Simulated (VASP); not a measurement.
# SrMg (R-3m) in VASP: settings compared

The runs below take SrMg through single point, relaxation of cell and atoms, with PBEsol, LDA, BLYP+D3(BJ).

All numbers are computed with VASP 6.6.1; they aren't measurements. Logs are shortened: lines on timing, memory, paths and dates and some standing lists are left out, and cuts for length are marked.

### 1 The cell of the first run

It takes space group R-3m (No. 166, trigonal). Conventional cell: a = 3.938 Å, b = 3.938 Å, c = 16.861 Å, α = 90.00°, β = 90.00°, γ = 120.00°. Within 4.7 Å of Sr (site symmetry -3m) lie 6 Mg at 3.61 Å and 6 Sr at 3.94 Å. Within 4.7 Å of Mg (site symmetry -3m) lie 6 Sr at 3.61 Å and 6 Mg at 3.94 Å.

### 2 Single point, PBEsol

Contents of INCAR:

```
SYSTEM = SrMg
  ALGO = Normal
  EDIFF = 1E-7
  ENCUT = 520
  GGA = PS
  ISIF = 2
  ISMEAR = -1
  LASPH = .TRUE.
  LCHARG = .TRUE.
  LELF = .TRUE.
  LREAL = .FALSE.
  LVHAR = .TRUE.
  LWAVE = .FALSE.
  NBANDS = 13
  NELM = 100
  PREC = Accurate
  SIGMA = 0.2
```

Contents of KPOINTS:

```
k-points
0
G
  5 5 5
  0 0 0
```

Contents of POSCAR:

```
SrMg
1.0
    1.9689116695      1.1367516824      5.6202684653
   -1.9689116695      1.1367516824      5.6202684653
    0.0000000000     -2.2735033648      5.6202684653
Sr Mg
1 1
Direct
    0.5000000000      0.5000000000      0.5000000000
    0.0000000000      0.0000000000      0.0000000000
```

Potentials or basis: VASP PAW PBE potentials, release 64 (Sr_sv, Mg).

Command:

```
cat potpaw_PBE.64/Sr_sv/POTCAR potpaw_PBE.64/Mg/POTCAR > POTCAR
mpirun -np 1 vasp_std > vasp.out
```

OUTCAR:

```text
SYSTEM = SrMg
   EDIFF = 1E-7
   ENCUT = 520
   GGA = PS
   ISIF = 2
   ISMEAR = -1
   LASPH = .TRUE.
   LREAL = .FALSE.
   NELM = 100
   PREC = Accurate

 ion  position               nearest neighbor table
   1  0.500  0.500  0.500-   2 3.61   2 3.61   2 3.61   2 3.61   2 3.61   2 3.61
   2  0.000  0.000  0.000-   1 3.61   1 3.61   1 3.61   1 3.61   1 3.61   1 3.61

  LATTYP: Found a trigonal (rhomboedric) cell.
 ALAT       =     6.0626920730
 COS(alpha) =     0.7890636435

  Lattice vectors:

 A1 = (   1.9689116695,   1.1367516824,   5.6202684653)
 A2 = (  -1.9689116695,   1.1367516824,   5.6202684653)
 A3 = (   0.0000000000,  -2.2735033648,   5.6202684653)

Analysis of symmetry for initial positions (statically):
=====================================================================
 Subroutine PRICEL returns:
 Original cell was already a primitive cell.

 Routine SETGRP: Setting up the symmetry group for a
 trigonal (rhombohedral) supercell.

 Subroutine GETGRP returns: Found 12 space group operations
 (whereof 12 operations were pure point group operations)
 out of a pool of 12 trial point group operations.

The static configuration has the point symmetry D_3d.

Analysis of symmetry for dynamics (positions and initial velocities):
=====================================================================
 Subroutine PRICEL returns:
 Original cell was already a primitive cell.

 Routine SETGRP: Setting up the symmetry group for a
 trigonal (rhombohedral) supercell.

 Subroutine GETGRP returns: Found 12 space group operations
 (whereof 12 operations were pure point group operations)
 out of a pool of 12 trial point group operations.

The dynamic configuration has the point symmetry D_3d.

 Subroutine INISYM returns: Found 12 space group operations
 (whereof 12 operations are pure point group operations),
 and found     1 'primitive' translations

----------------------------------------------------------------------------------------

                                     Primitive cell

  volume of cell :      75.4745

  direct lattice vectors                    reciprocal lattice vectors
     1.968911669  1.136751682  5.620268465     0.253947400  0.146616600  0.059309148
    -1.968911669  1.136751682  5.620268465    -0.253947400  0.146616600  0.059309148
     0.000000000 -2.273503365  5.620268465     0.000000000 -0.293233200  0.059309148

  length of vectors
     6.062692073  6.062692073  6.062692073     0.299170995  0.299170995  0.299170995

  position of ions in fractional coordinates (direct lattice)
     0.500000000  0.500000000  0.500000000
     0.000000000  0.000000000  0.000000000

  ion indices of the primitive-cell ions
   primitive index   ion index
                 1           1
                 2           2

----------------------------------------------------------------------------------------

 KPOINTS: k-points

Automatic generation of k-mesh.
 Grid dimensions read from file:
 generate k-points for:    5    5    5

 Generating k-lattice:

  Cartesian coordinates                     Fractional coordinates (reciprocal lattice)
     0.050789480  0.029323320  0.011861830     0.200000000  0.000000000  0.000000000
    -0.050789480  0.029323320  0.011861830     0.000000000  0.200000000  0.000000000
     0.000000000 -0.058646640  0.011861830     0.000000000  0.000000000  0.200000000

  Length of vectors
     0.059834199  0.059834199  0.059834199

  Shift w.r.t. Gamma in fractional coordinates (k-lattice)
     0.000000000  0.000000000  0.000000000

 Subroutine IBZKPT returns following result:
 ===========================================

 Found     19 irreducible k-points:

 Following reciprocal coordinates:
            Coordinates               Weight
  0.000000  0.000000  0.000000      1.000000
  0.200000  0.000000 -0.000000      6.000000
  0.400000 -0.000000  0.000000      6.000000
  0.200000  0.200000 -0.000000      6.000000
  0.400000  0.200000  0.000000     12.000000
 -0.400000  0.200000  0.000000     12.000000
[... 11 lines left out ...]
  0.400000  0.400000  0.400000      2.000000
 -0.400000  0.400000  0.400000      6.000000
   k-points           NKPTS =     19   k-points in BZ     NKDIM =     19   number of bands    NBANDS=     13
   number of dos      NEDOS =    301   number of ions     NIONS =      2
   total plane-waves  NPLWV = 110592
   dimension x,y,z NGX =    48 NGY =   48 NGZ =   48
   dimension x,y,z NGXF=    96 NGYF=   96 NGZF=   96
   ions per type =               1   1
   NGX,Y,Z   is equivalent  to a cutoff of  13.16, 13.16, 13.16 a.u.
   NGXF,Y,Z  is equivalent  to a cutoff of  26.32, 26.32, 26.32 a.u.
 SYSTEM =  SrMg
   PREC   = accura    normal or accurate (medium, high low for compatibility)
   ISTART =      0    job   : 0-new  1-cont  2-samecut
   ICHARG =      2    charge: 1-file 2-atom 10-const
   ISPIN  =      1    spin polarized calculation?
   LNONCOLLINEAR =      F non collinear calculations
   LSORBIT =      F    spin-orbit coupling
   LASPH  =      T    aspherical Exc in radial PAW
   ENCUT  =  520.0 eV  38.22 Ry    6.18 a.u.  11.27 11.27 11.27*2*pi/ulx,y,z
   NELM   =    100;   NELMIN=  2; NELMDL= -5     # of ELM steps
   EDIFF  = 0.1E-06   stopping-criterion for ELM
   LREAL  =      F    real-space projection
   EDIFFG = 0.1E-05   stopping-criterion for IOM
   NSW    =      0    number of steps for IOM
   IBRION =     -1    ionic relax: 0-MD 1-quasi-New 2-CG
   NFREE  =      0    steps in history (QN), initial steepest desc. (CG)
   ISIF   =      2    stress and relaxation
   ISYM   =      2    0-nonsym 1-usesym 2-fastsym
   POTIM  = 0.5000    time-step for ionic-motion
   TEBEG  =    0.0;   TEEND  =   0.0 temperature during run
   PSTRESS=    0.0 pullay stress
   NELECT =      12.0000    total number of electrons
   NUPDOWN=      -1.0000    fix difference up-down
   EMIN   =  10.00;   EMAX   =-10.00  energy-range for DOS
   EFERMI =   0.00;   METHOD = LEGACY
   ISMEAR =    -1;   SIGMA  =   0.20  broadening in eV -4-tet -1-fermi 0-gaus
   EFERMI_NEDOS =   21; number of points for ismear=-14 and -15
   IALGO  =     38    algorithm
   IMIX   =      4    mixing-type and parameters
     AMIX     =   0.40;   BMIX     =  1.00
     AMIX_MAG =   1.60;   BMIX_MAG =  1.00
  volume/ion in A,a.u.               =      37.74       254.66
  Fermi-wavevector in a.u.,A,eV,Ry     =   0.886887  1.675974 10.701927  0.786569
  Thomas-Fermi vector in A             =   2.008113
   LORBIT       =      0    0 simple, 1 ext, 2 COOP (PROOUT), +10 PAW based schemes
   GGA     = PS    functional components
   LHFCALC =     F    Hartree Fock is set to
   AEXX    =    0.0000 exact exchange contribution
   IVDW    =     0    specifies the selected vdW correction
   LEPSILON=     F    determine dielectric tensor
   LRPA    =     F    only Hartree local field effects (RPA)
 non-spin polarized calculation
  energy-cutoff  :      520.00
  volume of cell :       75.47
 maximum number of plane-waves:      2067
 NGX is ok and might be reduce to    48
   NGX = 23   NGY = 23   NGZ = 23

 number of electron      12.0000000 magnetization

 Free energy of the ion-electron system (eV)
  ---------------------------------------------------
  ext. energy  EPLUGINS =         0.00000000
  ---------------------------------------------------
  free energy    TOTEN  =        -3.47499685 eV

  energy without entropy =       -3.24102197  energy(sigma->0) =       -3.35800941

 E-fermi :   1.6304     XC(G=0):  -7.9094

 val. band max:        1.4935300331   @ k =   0.4000  -0.0000   0.0000
 cond. band min:       1.6454493123   @ k =  -0.4000   0.2000   0.2000
 fundamental gap:      0.1519192792
 Fermi energy:         1.6303908595

 k-point     1 :       0.0000    0.0000    0.0000
  band No.  band energies     occupation
      1     -34.2558      2.00000
      2     -16.3010      2.00000
      3     -16.1353      2.00000
      4     -16.1353      2.00000
      5      -3.0345      2.00000
      6       1.1715      1.81686
      7       2.0826      0.18879
      8       4.5624      0.00000
      9       4.5624      0.00000
     10       6.0637      0.00000
     11       6.0637      0.00000
     12       7.8464      0.00000
     13       8.8946      0.00000

 k-point     2 :       0.2000    0.0000   -0.0000
  band No.  band energies     occupation
      1     -34.2460      2.00000
      2     -16.2823      2.00000
      3     -16.2591      2.00000
      4     -16.1634      2.00000
      5      -2.4263      2.00000
      6       1.4784      1.36261
      7       2.3459      0.05436
      8       3.5316      0.00015
      9       5.1742      0.00000
     10       5.2522      0.00000
     11       5.3946      0.00000
     12       7.3857      0.00000
     13       7.9856      0.00000

 k-point     3 :       0.4000   -0.0000    0.0000
  band No.  band energies     occupation
      1     -34.2299      2.00000
      2     -16.4513      2.00000
      3     -16.2519      2.00000
      4     -16.2083      2.00000
      5      -0.7867      1.99999
      6       1.4669      1.38736
      7       1.4935      1.32940
      8       3.1924      0.00081
      9       4.3490      0.00000
     10       4.6815      0.00000
     11       6.9388      0.00000
     12       7.0803      0.00000
     13       7.7419      0.00000
[... 225 lines left out ...]
 k-point    18 :       0.4000    0.4000    0.4000
  band No.  band energies     occupation
      1     -34.2558      2.00000
      2     -16.3083      2.00000
      3     -16.1354      2.00000
      4     -16.1354      2.00000
      5      -2.1989      2.00000
      6      -0.9424      1.99999
      7       3.5429      0.00014
      8       4.4930      0.00000
      9       4.4930      0.00000
     10       6.2219      0.00000
     11       6.2219      0.00000
     12       7.6302      0.00000
     13       9.5755      0.00000

 k-point    19 :      -0.4000    0.4000    0.4000
  band No.  band energies     occupation
      1     -34.2459      2.00000
      2     -16.2884      2.00000
      3     -16.2589      2.00000
      4     -16.1636      2.00000
      5      -1.5861      2.00000
      6      -0.5296      1.99996
      7       3.3220      0.00042
      8       3.8655      0.00003
      9       5.0532      0.00000
     10       5.1294      0.00000
     11       5.8271      0.00000
     12       6.9931      0.00000
     13       8.5729      0.00000

------------------------ aborting loop because EDIFF is reached ----------------------------------------

  FORCE on cell =-STRESS in cart. coord.  units (eV):
  Direction    XX          YY          ZZ          XY          YZ          ZX
  --------------------------------------------------------------------------------------
  -------------------------------------------------------------------------------------
  Total        0.0026189      0.0026189      0.0091487      0.0000000      0.0000000     -0.0000000
  in kB        0.0555935      0.0555935      0.1942094      0.0000000      0.0000000     -0.0000000
  external PRESSURE =       0.1017988 kB  Pullay stress =       0.0000000 kB

 VOLUME and BASIS-vectors are now :
 -----------------------------------------------------------------------------
  energy-cutoff  :      520.00
  volume of cell :       75.47
      direct lattice vectors                 reciprocal lattice vectors
     1.968911669  1.136751682  5.620268465     0.253947400  0.146616600  0.059309148
    -1.968911669  1.136751682  5.620268465    -0.253947400  0.146616600  0.059309148
     0.000000000 -2.273503365  5.620268465     0.000000000 -0.293233200  0.059309148

 POSITION                                       TOTAL-FORCE (eV/Angst)
 -----------------------------------------------------------------------------------
      0.00000      0.00000      8.43040         0.000000     -0.000000     -0.000000
      0.00000      0.00000      0.00000        -0.000000      0.000000      0.000000
 -----------------------------------------------------------------------------------
    total drift:                                0.000000      0.000000     -0.000000

  FREE ENERGIE OF THE ION-ELECTRON SYSTEM (eV)
  ---------------------------------------------------
  free  energy   TOTEN  =        -3.4749968549 eV

  energy  without entropy=       -3.2410219703  energy(sigma->0) =       -3.35800941
```

Wall time 1.7 min (1 thread of AMD EPYC 7R13, shared host); peak memory 0.27 GiB.

Results:

- Free energy: -3.4750 eV
- Pressure: 0.0 GPa
- Band gap on the k mesh: zero (bands 6 and 7 overlap by 0.44 eV)

Caveat: the k points lie up to 0.38 Å⁻¹ apart; the PAW data sets were made with another functional, which shifts forces and pressure a little.

### 3 Relaxation of cell and atoms, LDA

This run uses another cell than the first one, of 39.88 Å³/atom.

Contents of INCAR:

```
  PREC = Accurate
  ENCUT = 600
  EDIFF = 1E-7
  ISMEAR = -1
  SIGMA = 0.2
  LREAL = False
  LASPH = True
  NELM = 60
  ALGO = Normal
  ISIF = 3
  LWAVE = False
  LCHARG = False
  IBRION = 2
  NSW = 80
  EDIFFG = -0.001
```

Contents of KPOINTS:

```
Automatic mesh
0
Gamma
  5 5 5
```

Contents of POSCAR:

```
SrMg
1.0
    2.0418070000      1.1788380000      5.5224160000
   -2.0418070000      1.1788380000      5.5224160000
    0.0000000000     -2.3576760000      5.5224160000
Sr Mg
1 1
Direct
    0.5000000000      0.5000000000      0.5000000000
    0.0000000000      0.0000000000      0.0000000000
```

Potentials or basis: VASP PAW LDA potentials, release 64 (Sr_sv, Mg).

Command:

```
cat potpaw_LDA.64/Sr_sv/POTCAR potpaw_LDA.64/Mg/POTCAR > POTCAR
mpirun -np 1 vasp_std > vasp.out
```

OUTCAR:

```text
PREC = Accurate
   ENCUT = 600
   EDIFF = 1E-7
   ISMEAR = -1
   LREAL = False
   LASPH = True
   NELM = 60
   ISIF = 3
   IBRION = 2
   NSW = 80
   EDIFFG = -0.001

 ion  position               nearest neighbor table
   1  0.500  0.500  0.500-   2 3.63   2 3.63   2 3.63   2 3.63   2 3.63   2 3.63
   2  0.000  0.000  0.000-   1 3.63   1 3.63   1 3.63   1 3.63   1 3.63   1 3.63

  LATTYP: Found a trigonal (rhomboedric) cell.
 ALAT       =     6.0046409828
 COS(alpha) =     0.7687480670

  Lattice vectors:

 A1 = (   2.0418070000,   1.1788380000,   5.5224160000)
 A2 = (  -2.0418070000,   1.1788380000,   5.5224160000)
 A3 = (   0.0000000000,  -2.3576760000,   5.5224160000)

Analysis of symmetry for initial positions (statically):
=====================================================================
[... 275 lines left out ...]

 number of electron      12.0000000 magnetization

------------------------ aborting loop because EDIFF is reached ----------------------------------------
[... 67 lines left out ...]
--------------------------------------- Ionic step       26  -------------------------------------------

 number of electron      12.0000000 magnetization

 Free energy of the ion-electron system (eV)
  ---------------------------------------------------
  ext. energy  EPLUGINS =         0.00000000
  ---------------------------------------------------
  free energy    TOTEN  =        -3.67008638 eV

  energy without entropy =       -3.43917361  energy(sigma->0) =       -3.55463000

 E-fermi :   1.7902     XC(G=0):  -8.2314

 val. band max:        1.6637756315   @ k =   0.4000  -0.0000   0.0000
 cond. band min:       1.8753968611   @ k =  -0.4000   0.2000   0.2000
 fundamental gap:      0.2116212296
 Fermi energy:         1.7902264804

 k-point     1 :       0.0000    0.0000    0.0000
  band No.  band energies     occupation
      1     -33.9110      2.00000
      2     -16.0554      2.00000
      3     -15.8446      2.00000
      4     -15.8446      2.00000
      5      -3.0209      2.00000
      6       1.2579      1.86948
      7       2.3275      0.12757
      8       4.7220      0.00000
      9       4.7220      0.00000
     10       6.3264      0.00000
[... 261 lines left out ...]
  FREE ENERGIE OF THE ION-ELECTRON SYSTEM (eV)
  ---------------------------------------------------
  free  energy   TOTEN  =        -3.6700863794 eV

  energy  without entropy=       -3.4391736140  energy(sigma->0) =       -3.55463000

 reached required accuracy - stopping structural energy minimisation
```

It took 10 min on 1 thread of AMD EPYC 7R13, shared host; peak memory 0.25 GiB.

What came out:

* Free energy: -3.6701 eV
* Relaxed volume: 35.49 Å³/atom
* Relaxed cell: a = 5.956 Å, b = 5.956 Å, c = 5.956 Å, α = 37.72°, β = 37.72°, γ = 37.72°
* Space group after relaxing (to 0.1 Å): R-3m (No. 166)
* Energy gained by relaxing: 26.1 meV/atom
* Ionic steps: 26
* Pressure after relaxing: 0.0 GPa
* Band gap on the k mesh: zero (bands 6 and 7 overlap by 0.39 eV)

The path:
| step | energy change (eV) | largest force (eV/Å) | pressure (GPa) | volume (Å³) |
| --- | --- | --- | --- | --- |
| 1 | 0.0000 | 0.0000 | -1.61 | 79.75 |
| 2 | -0.0350 | 0.0000 | -0.76 | 75.23 |
| 3 | -0.0440 | 0.0000 | -0.02 | 72.08 |
| 4 | -0.0440 | 0.0000 | 0.07 | 71.75 |
| 5 | -0.0479 | 0.0000 | 0.05 | 71.52 |
| 6 | -0.0522 | 0.0000 | 0.02 | 70.99 |
| 7 | -0.0522 | 0.0000 | 0.02 | 70.91 |
| 8 | -0.0522 | 0.0000 | 0.02 | 70.93 |
| 9 | -0.0522 | 0.0000 | 0.00 | 71.00 |
| 10 | -0.0522 | 0.0000 | 0.00 | 70.99 |
| 11 | -0.0522 | 0.0000 | 0.00 | 70.97 |
| 12 | -0.0522 | 0.0000 | 0.00 | 70.96 |
| 13 | -0.0522 | 0.0000 | 0.01 | 70.97 |
| 14 | -0.0522 | 0.0000 | 0.01 | 70.97 |
| 15 | -0.0522 | 0.0000 | 0.00 | 70.99 |
| 16 | -0.0522 | 0.0000 | -0.02 | 71.04 |
| 17 | -0.0522 | 0.0000 | -0.01 | 71.01 |
| 18 | -0.0522 | 0.0000 | -0.01 | 71.00 |
| 19 | -0.0522 | 0.0000 | -0.01 | 70.99 |
| 20 | -0.0522 | 0.0000 | 0.00 | 70.99 |
| 21 | -0.0522 | 0.0000 | -0.01 | 70.99 |
| 22 | -0.0522 | 0.0000 | 0.00 | 70.99 |
| 23 | -0.0522 | 0.0000 | 0.00 | 70.98 |
| 24 | -0.0522 | 0.0000 | 0.01 | 70.95 |
| 25 | -0.0522 | 0.0000 | 0.01 | 70.97 |
| 26 | -0.0522 | 0.0000 | 0.00 | 70.97 |

Final structure:
```
CELL_PARAMETERS angstrom
1.92555 1.11172 5.52578
-1.92555 1.11172 5.52578
0.00000 -2.22344 5.52578
ATOMIC_POSITIONS crystal
Sr 0.50000 0.50000 0.50000
Mg 0.00000 0.00000 0.00000
```

Caveat: the k points lie up to 0.38 Å⁻¹ apart in the final cell.

### 4 Relaxation of cell and atoms, PBEsol

This run uses another cell than the first one, of 39.88 Å³/atom.

Contents of INCAR:

```
ALGO = Normal
EDIFF = 1E-7
EDIFFG = -0.001
ENCUT = 600
GGA = PS
IBRION = 2
ISIF = 3
ISMEAR = -1
LASPH = True
LCHARG = False
LREAL = False
LWAVE = False
NELM = 100
NSW = 80
PREC = Accurate
SIGMA = 0.2
```

Contents of KPOINTS:

```
k-points
0
Gamma
  5 5 5
```

POSCAR is that of step 3.

Potentials or basis: VASP PAW PBE potentials, release 64 (Sr_sv, Mg).

Command:

```
cat potpaw_PBE.64/Sr_sv/POTCAR potpaw_PBE.64/Mg/POTCAR > POTCAR
mpirun -np 1 vasp_std > vasp.out
```

It took 6.3 min on 1 thread of AMD EPYC 7R13, shared host; peak memory 0.32 GiB.

Results (log left out):

```yaml
Free_energy: -3.4750 eV
Relaxed_volume: 37.76 Å³/atom
Relaxed_cell: a = 6.065 Å, b = 6.065 Å, c = 6.065 Å, α = 37.89°, β = 37.89°, γ = 37.89°
Space_group_after_relaxing_to_0.1_Å: R-3m (No. 166)
Energy_gained_by_relaxing: 8.1 meV/atom
Ionic_steps: 13
Pressure_after_relaxing: 0.0 GPa
Band_gap_on_the_k_mesh: zero (bands 6 and 7 overlap by 0.44 eV)
```

The path:
| step | energy change (eV) | largest force (eV/Å) | pressure (GPa) | volume (Å³) |
| --- | --- | --- | --- | --- |
| 1 | 0.0000 | 0.0000 | -0.66 | 79.75 |
| 2 | -0.0080 | 0.0000 | -0.32 | 77.87 |
| 3 | -0.0122 | 0.0000 | 0.13 | 75.62 |
| 4 | -0.0122 | 0.0000 | 0.19 | 75.33 |
| 5 | -0.0149 | 0.0000 | 0.12 | 75.36 |
| 6 | -0.0162 | 0.0000 | 0.02 | 75.38 |
| 7 | -0.0163 | 0.0000 | 0.03 | 75.38 |
| 8 | -0.0163 | 0.0000 | 0.03 | 75.38 |
| 9 | -0.0163 | 0.0000 | 0.00 | 75.49 |
| 10 | -0.0163 | 0.0000 | 0.00 | 75.51 |
| 11 | -0.0163 | 0.0000 | 0.00 | 75.51 |
| 12 | -0.0163 | 0.0000 | 0.00 | 75.52 |
| 13 | -0.0163 | 0.0000 | 0.00 | 75.52 |

Final structure:
```
Sr Mg
1.0
     1.96899    1.13680    5.62318
    -1.96899    1.13680    5.62318
     0.00000   -2.27359    5.62318
Sr Mg
1 1
Direct
  0.50000 0.50000 0.50000
  0.00000 0.00000 0.00000
```

Levels at points of the mesh, in eV from the Fermi level:
| k point | band 3 | band 4 | band 5 | band 6 | band 7 | band 8 | band 9 | band 10 |
| --- | --- | --- | --- | --- | --- | --- | --- | --- |
| (0.00, 0.00, 0.00) | -17.77 | -17.77 | -4.66 | -0.46 | 0.45 | 2.93 | 2.93 | 4.43 |

Caveat: the k points lie up to 0.38 Å⁻¹ apart in the final cell; the PAW data sets were made with another functional, which shifts forces and pressure a little.

(Part 1 of 2 ends here.)
